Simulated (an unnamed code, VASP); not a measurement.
# InP in two plane-wave programs, part 2 of 2

Wanted: the spread between two codes on one cell, functional and k mesh.

VASP 6.6.1 and the unnamed code.

So far. Step 4 (Comparison): The walks stopped with 0.00 GPa left in the unnamed code and -0.01 GPa in VASP; each walk ends within a tolerance, so the volume difference is uncertain by about these residues over the bulk modulus, most in soft cells.

### 5. VASP: relaxation of cell and atoms, HSE06

Level of this step: HSE06; plane waves and PAW (In_d, P) (VASP).

The relaxed volume is the usual yardstick between codes: its relative difference is about their pressure difference at one cell divided by the bulk modulus.

Input file INCAR:

```
SYSTEM = InP
PREC = Accurate
ENCUT = 450
EDIFF = 1E-07
NELM = 100
ISMEAR = 0
SIGMA = 0.03
LREAL = .FALSE.
ALGO = Normal
LHFCALC = .TRUE.
AEXX = 0.25
GGA = PE
HFSCREEN = 0.2
LASPH = .TRUE.
NBANDS = 15
PRECFOCK = Fast
LORBIT = 11
LWAVE = .FALSE.
LCHARG = .FALSE.
KPAR = 2
IBRION = 2
NSW = 50
ISIF = 3
EDIFFG = -0.002
```

Input file POSCAR:

```
InP
1.0
    0.0000000000      2.9343500000      2.9343500000
    2.9343500000      0.0000000000      2.9343500000
    2.9343500000      2.9343500000      0.0000000000
In P
1 1
Direct
    0.0000000000      0.0000000000      0.0000000000
    0.7500000000      0.7500000000      0.7500000000
```

Input file KPOINTS:

```
Automatic mesh
0
Gamma
4 4 4
0 0 0
```

PAW data sets: In_d and P (PBE family, release 64).

On the command line:

```
> mpirun -np 2 vasp_std
```

Numbers of over 12 decimals in the logs are rounded to 6 here.

What it wrote:

```text
[banner, memory and clock lines left out]
running    2 mpi-ranks, on    1 nodes
[...]
LDA part: xc-table for (Slater+PW92), standard interpolation
 found WAVECAR, reading the header
 POSCAR, INCAR and KPOINTS ok, starting setup
[...]
reading WAVECAR
 the WAVECAR file was read successfully
 initial charge from wavefunction
 entering main loop
       N       E                     dE             d eps       ncg     rms          rms(c)
DAV:   1    -0.992486227920E+01   -0.99249E+01   -0.50450E-01   328   0.114E+01    0.336E+00
DAV:   2    -0.993026418495E+01   -0.54019E-02   -0.53807E-02   299   0.210E+00    0.385E+00
DAV:   3    -0.992812175738E+01    0.21424E-02   -0.54451E-03   351   0.915E-01    0.288E+00
DAV:   4    -0.992775099396E+01    0.37076E-03   -0.94420E-04   319   0.358E-01    0.181E+00
[...]
DAV:   8    -0.992768799334E+01    0.10037E-05   -0.17859E-06   261   0.121E-02    0.246E-01
DAV:   9    -0.992768738327E+01    0.61007E-06   -0.61719E-07   254   0.619E-03    0.148E-01
[...]
DAV:  15    -0.993016678756E+01    0.15929E-06   -0.27223E-08   127   0.174E-03    0.187E-03
DAV:  16    -0.993016671686E+01    0.70695E-07   -0.14209E-08   120   0.120E-03
   2 F= -.99301667E+01 E0= -.99301667E+01  d E =-.247926E-02
 trial-energy change:   -0.002479  1 .order   -0.002503   -0.012290    0.007284
 step:   0.6262(harm=  0.6279)  dis= 0.00000  next Energy=    -9.931530 (dE=-0.384E-02)
[...]
N       E                     dE             d eps       ncg     rms          rms(c)
DAV:   1    -0.994683191457E+01   -0.16665E-01   -0.42624E-01   289   0.132E+01    0.101E+00
DAV:   2    -0.993551175835E+01    0.11320E-01   -0.12488E-02   320   0.283E+00    0.443E-01
DAV:   3    -0.993201734435E+01    0.34944E-02   -0.58507E-03   324   0.172E+00    0.200E-01
DAV:   4    -0.993159972413E+01    0.41762E-03   -0.12959E-03   317   0.636E-01    0.201E-01
[...]
DAV:  13    -0.993155076971E+01   -0.17969E-06   -0.21130E-08   120   0.153E-03    0.188E-03
DAV:  14    -0.993155088478E+01   -0.11507E-06   -0.86332E-09   120   0.105E-03    0.119E-03
DAV:  15    -0.993155096678E+01   -0.81998E-07   -0.50866E-09   120   0.754E-04
   3 F= -.99315510E+01 E0= -.99315510E+01  d E =-.386351E-02
[...]
reached required accuracy - stopping structural energy minimisation
```

Parts of OUTCAR (step 5):

```text
  Total       -0.0027756     -0.0027756     -0.0027756      0.0000000     -0.0000000      0.0000000
  in kB       -0.0863805     -0.0863805     -0.0863805      0.0000000     -0.0000000      0.0000000
  external PRESSURE =      -0.0863805 kB  Pullay stress =       0.0000000 kB

 POSITION                                       TOTAL-FORCE (eV/Angst)
 -----------------------------------------------------------------------------------
      0.00000      0.00000      0.00000         0.000000     -0.000000      0.000000
      4.42892      4.42892      4.42892        -0.000000      0.000000     -0.000000
 -----------------------------------------------------------------------------------
    total drift:                                0.000005      0.000005      0.000001

  FREE ENERGIE OF THE ION-ELECTRON SYSTEM (eV)
  ---------------------------------------------------
  free  energy   TOTEN  =        -9.9315509668 eV

  energy  without entropy=       -9.9315509668  energy(sigma->0) =       -9.93155097

[... 1 part as in an earlier step ...]

[... 3 further parts left out ...]
[key lines of the parts left out:]
E-fermi :   4.6774
```

The k-mesh is coarse for exact exchange; levels may shift by about 0.1 eV on a finer one.

### 6. The unnamed code: relaxation of cell and atoms, HSE06

The same cell, functional, mesh and smearing now go to the unnamed code, which takes its cutoff from its data sets.

Input file input.yaml:

```yaml
crystal:
  lattice:
    - [0.0, 2.93435, 2.93435]
    - [2.93435, 0.0, 2.93435]
    - [2.93435, 2.93435, 0.0]
  atoms:
    - { symbol: In, position: [0.0, 0.0, 0.0] }
    - { symbol: P, position: [0.75, 0.75, 0.75] }
hamiltonian:
  xc: { exchange: pbe, correlation: pbe, exx: { coeff: 0.25, omega: 0.2 } }
  pseudopotentials: { kind: paw }
kpoints:
  mp_grid: { grid: [4, 4, 4] }
scf:
  occupations: { method: gaussian, width: 0.03 }
relax:
  f_tol: 0.01
  max_steps: 60
  cell: { stress_tol: 0.05 }
output:
  forces: true
  stress: true
```

On the command line:

```
> dft run input.yaml --threads 4 --pin off --max-ram 9216MiB --backend cpu --events-out ev --progress --plain --runs-dir out
```

What it wrote:

```text
[...]
Crystal: 2 atoms, lattice volume = 50.532 Å³
Basis set: ecut = 420 eV, 965 PW (Γ), exchange–correlation on 60×60×60 points (8 copies of the dense FFT grid, shifted against one another)
Bands: 13, of which v1, the nominal top of the filled ones, is band 9 counted from 1 (8 counted from 0)
Symmetry: 24 space group operations
[...]
k-points: 8 of 64 (time reversal used)
[...]
guard bands above this table: 2 of the run's 13 bands. The solve was not asked for them (output.publish_guard_bands: true or output.eigenvalues: true publishes all)
--- Relaxed structure (3 steps of the walk, 3 accepted, 1 SCFs on fresh bases) ---
[...]
cell:  # Å, volume = 51.5170 Å³
    - [0, 2.953295, 2.953295]
    - [2.953295, 0, 2.953295]
    - [2.953295, 2.953295, 0]
  atoms:
    - { symbol: In, position: [0, 0, 0] }
    - { symbol: P, position: [0.75, 0.75, 0.75] }
[key lines of the parts left out:]
Free energy (F): -6358.425164 eV
Fermi energy:    7.003899 eV
P = ⅓ Tr σ = -0.0089 GPa (-0.089 kbar)
```

Elapsed: 16 s, on 4 threads of Intel Xeon Platinum 8488C (Sapphire Rapids), shared host; peak memory 0.75 GiB.

### 7. Side by side

What differs besides the data sets and the points named for the pairs above, as far as they apply: exact exchange at q = 0 is treated differently, which shows on coarse meshes; the cutoff is 420 eV in the unnamed code and 450 eV in VASP; VASP takes a coarser grid for exact exchange (PRECFOCK = Fast). Total energies have different zeros and are not compared.

Compared:

```csv
quantity,unnamed code,VASP,difference
volume (Å³),51.52,51.48,+0.07 %
"edge a after relaxation, in the typed setting (Å)",4.177,4.176,+0.02 %
```

The walks stopped with -0.01 GPa left in the unnamed code and -0.01 GPa in VASP; each walk ends within a tolerance, so the volume difference is uncertain by about these residues over the bulk modulus, most in soft cells.

### 8. Outcome

```json
{
 "difference in volume (relaxation of cell and atoms, r2SCAN with rVV10)": "-0.0024 %",
 "difference in volume (relaxation of cell and atoms, HSE06)": "0.069 %"
}
```

The difference in volume is 0.069 % (relaxation of cell and atoms, HSE06), within the 1.2 % picked in this series as the mark of a large difference, as far as the stopping tolerances let one tell. Differences of this kind measure data sets and numerical settings, not the functional's error against experiment.

[Lines on the potential files, build, host, timing and source positions are cut from VASP's logs without a mark.]

[Logs are printed without paths, hosts, clocks, repeated set-up lines and the standing remarks that a program may print on its own settings, such as how far it seeks lower states.]

[Hosts, paths, dates, database ids (printed as entryN), source tags and the programs' standing remarks are cut or masked in the printed files.]
